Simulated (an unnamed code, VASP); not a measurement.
# In2S3 (I4_1/amd) in two plane-wave programs, part 2 of 2

Wanted: the spread between two codes on one cell, functional and k mesh. The structure shown is the start of the unnamed-code relaxation below; VASP solves that cell, so the two are compared at the walk's first step.

VASP 6.6.1 and the unnamed code.

So far: The structure; the unnamed code: relaxation, PBEsol.

## 3. VASP: single point, PBEsol, start cell

Level of this step: PBEsol; plane waves and PAW (In_d, S) (VASP).

The same cell, functional, mesh and smearing now go to VASP, with its own data sets.

Lines of VASP's logs that name or quote its potential files are left out.

Contents of INCAR:

```
SYSTEM = In2S3
PREC = Accurate
ENCUT = 400
EDIFF = 1E-06
NELM = 120
ISMEAR = -1
SIGMA = 0.01
LREAL = Auto
ALGO = Normal
GGA = PS
NBANDS = 204
LORBIT = 11
LWAVE = .FALSE.
LCHARG = .FALSE.
ISIF = 2
LASPH = .TRUE.
GGA_COMPAT = .FALSE.
EFERMI = MIDGAP
KPAR = 4
```

Contents of POSCAR:

```
In2S3
1.0
   -3.8399990000      3.8399990000     16.3097660000
    3.8399990000     -3.8399990000     16.3097660000
    3.8399990000      3.8399990000    -16.3097660000
In S
16 24
Direct
    0.9204991122      0.4204991123      0.5000000000
    0.1704991123      0.1704991123      0.0000000000
    0.8295009184      0.8295009184      0.0000000000
    0.5795009184      0.0795009184      0.5000000000
    0.7071034158      0.9385897228      0.2314863070
    0.5243829218      0.2928966148      0.2314863070
    0.0614103078      0.2928966148      0.7685136930
    0.0428966148      0.7743829218      0.7314863070
    0.0428966148      0.3114103078      0.2685136930
    0.6885897228      0.9571034158      0.7314863070
    0.2256171088      0.9571034158      0.2685136930
    0.7071034158      0.4756171088      0.7685136930
    0.3750000153      0.6250000153      0.2500000000
    0.3750000153      0.6250000153      0.7500000000
    0.8750000153      0.6250000153      0.2500000000
    0.3750000153      0.1250000153      0.7500000000
    0.7880324432      0.0599271755      0.2718947323
    0.4838623196      0.2119675874      0.2718947323
    0.9400728551      0.2119675874      0.7281052677
    0.9619675874      0.7338623196      0.7718947323
    0.9619675874      0.1900728551      0.2281052677
    0.8099271755      0.0380324432      0.7718947323
    0.2661377110      0.0380324432      0.2281052677
    0.7880324432      0.5161377110      0.7281052677
    0.4529898681      0.7143798450      0.2613899769
    0.8084001394      0.5470101625      0.2613899769
    0.2856201856      0.5470101625      0.7386100231
    0.2970101625      0.0584001394      0.7613899769
    0.2970101625      0.5356201856      0.2386100231
    0.4643798450      0.7029898681      0.7613899769
    0.9415998912      0.7029898681      0.2386100231
    0.4529898681      0.1915998912      0.7386100231
    0.6256783665      0.3824332674      0.7567549008
    0.1324332674      0.8756783665      0.2567549008
    0.6189234657      0.8756783665      0.7432450992
    0.1243216641      0.3810765649      0.2567549008
    0.1243216641      0.8675667632      0.7432450992
    0.1310765649      0.3743216641      0.7567549008
    0.6175667632      0.3743216641      0.2432450992
    0.6256783665      0.8689234657      0.2432450992
```

Contents of KPOINTS:

```
Automatic mesh
0
Gamma
5 5 5
0 0 0
```

Potentials, in the order of the species: In_d and S (PBE family, release 64).

The run is started by

```
> mpirun -np 4 vasp_std
```

Numbers of over 12 decimals in the logs are rounded to 6 here.

The program printed:

```text
[banner, memory and clock lines left out]
running    4 mpi-ranks, on    1 nodes
[...]
|                                                                             |
|               ----> ADVICE to this user running VASP <----                  |
|                                                                             |
|     You enforced a specific xc type in the INCAR file but a different       |
|     [... a line on the potential file left out ...]
|     I HOPE YOU KNOW WHAT YOU ARE DOING!                                     |
|                                                                             |

 LDA part: xc-table for (Slater+PW92), standard interpolation
 POSCAR, INCAR and KPOINTS ok, starting setup
[...]
entering main loop
       N       E                     dE             d eps       ncg     rms          rms(c)
DAV:   1     0.395042361729E+04    0.39504E+04   -0.12740E+05  7360   0.164E+03
DAV:   2     0.655916769659E+03   -0.32945E+04   -0.32218E+04  7376   0.469E+02
DAV:   3    -0.100028389675E+03   -0.75595E+03   -0.71686E+03  8604   0.230E+02
DAV:   4    -0.182058606679E+03   -0.82030E+02   -0.80725E+02  9472   0.717E+01
[...]
DAV:  15    -0.176023853537E+03    0.18815E-03   -0.87510E-04 10016   0.110E-01    0.534E-02
DAV:  16    -0.176023866712E+03   -0.13175E-04   -0.11634E-04  8464   0.251E-02    0.316E-02
DAV:  17    -0.176023867700E+03   -0.98772E-06   -0.54424E-06  7584   0.636E-03
   1 F= -.17602387E+03 E0= -.17602387E+03  d E =-.596970E-21
```

OUTCAR, selected parts (step 3):

```text
  Total       -5.9181795     -5.9181795     -6.1504579      0.0000000      0.0000000      0.0000000
  in kB       -9.8566373     -9.8566373    -10.2434932      0.0000000      0.0000000      0.0000000
  external PRESSURE =      -9.9855893 kB  Pullay stress =       0.0000000 kB

 POSITION                                       TOTAL-FORCE (eV/Angst)
 -----------------------------------------------------------------------------------
      0.00000      3.84000     13.71648         0.000000     -0.000000     -0.037676
      0.00000      0.00000      5.56160         0.000000     -0.000000     -0.037676
      0.00000      0.00000     27.05793         0.000000     -0.000000      0.037676
     -0.00000      3.84000      2.59328         0.000000     -0.000000      0.037676
      1.77781     -0.00000     23.06538        -0.000651     -0.000000     -0.008536
     -0.00000      1.77781      9.55415         0.000000     -0.000651      0.008536
      3.84000      2.06218     -6.75562         0.000000      0.000651      0.008536
      5.61781      0.00000      1.39927        -0.000651     -0.000000      0.008536
      2.06218      0.00000      1.39927         0.000651     -0.000000      0.008536
      3.84000      1.77781     14.91050         0.000000     -0.000651     -0.008536
      3.84000     -1.77781     14.91050         0.000000      0.000651     -0.008536
      2.06218      3.84000      6.75562         0.000651     -0.000000     -0.008536
      1.92000      0.00000     12.23232         0.000000     -0.000000      0.000000
      3.84000      1.92000      4.07744         0.000000     -0.000000      0.000000
[...]
-----------------------------------------------------------------------------------
    total drift:                                0.000032     -0.000032     -0.004497

  FREE ENERGIE OF THE ION-ELECTRON SYSTEM (eV)
  ---------------------------------------------------
  free  energy   TOTEN  =      -176.0238677001 eV

  energy  without entropy=     -176.0238677001  energy(sigma->0) =     -176.02386770

[... 3 further parts left out ...]
[key lines of the parts left out:]
E-fermi :   4.5084
```

The run ends at a pressure of -1.00 GPa, with forces up to 0.14 eV/Å.

## 4. Differences

Known differences besides the potentials themselves: the cutoff is 420 eV in the unnamed code and 400 eV in VASP (PREC = Accurate, projectors in real space); the unnamed code makes its cores anew for this functional, VASP keeps those of its PBE data sets. Total energies have different zeros and are not compared.

Forces on 10 of the 40 atoms, those with the largest forces and the largest differences (eV/Å; atoms numbered as in POSCAR):

```
atom        unnamed x, y, z           VASP x, y, z
 In6    0.000, 0.012, 0.004   0.000, -0.001, 0.009
 In7   0.000, -0.012, 0.004    0.000, 0.001, 0.009
 In8    0.012, 0.000, 0.004   -0.001, 0.000, 0.009
 S18    0.000, 0.110, 0.089    0.000, 0.107, 0.085
 S19   0.000, -0.110, 0.089   0.000, -0.107, 0.085
 S20    0.110, 0.000, 0.089    0.107, 0.000, 0.085
 S21   -0.110, 0.000, 0.089   -0.107, 0.000, 0.085
 S22   0.000, 0.110, -0.089   0.000, 0.107, -0.085
 S23  0.000, -0.110, -0.089  0.000, -0.107, -0.085
 S24  -0.110, 0.000, -0.089  -0.107, 0.000, -0.085
```

The forces differ by 5.4 meV/Å r.m.s., which is 11.7 % of the r.m.s. force of 0.046 eV/Å (both taken over all components).

## 5. Results

```json
{
  "r.m.s. force difference (single point, PBEsol, start cell)": "5.4 meV/Å"
}
```

The r.m.s. force difference is 5.4 meV/Å (single point, PBEsol, start cell), within the 12 meV/Å picked in this series as the mark of a large difference. VASP runs on this material, other cells and data sets included, that failed, so that no pair exists: single point, PBEsol (timeout). Such differences can come from data sets, numerical settings and the points named under the comparisons, not from the functional's error against experiment.

[Lines on the potential files, build, host, timing and source positions are cut from VASP's logs without a mark.]

[Logs are printed without paths, hosts, clocks, repeated set-up lines and the standing remarks that a program may print on its own settings, such as how far it seeks lower states.]

[Hosts, paths, dates, database ids (printed as entryN), source tags and the programs' standing remarks are cut or masked in the printed files.]

[VASP runs that did not converge can be left out without a line of their own.]
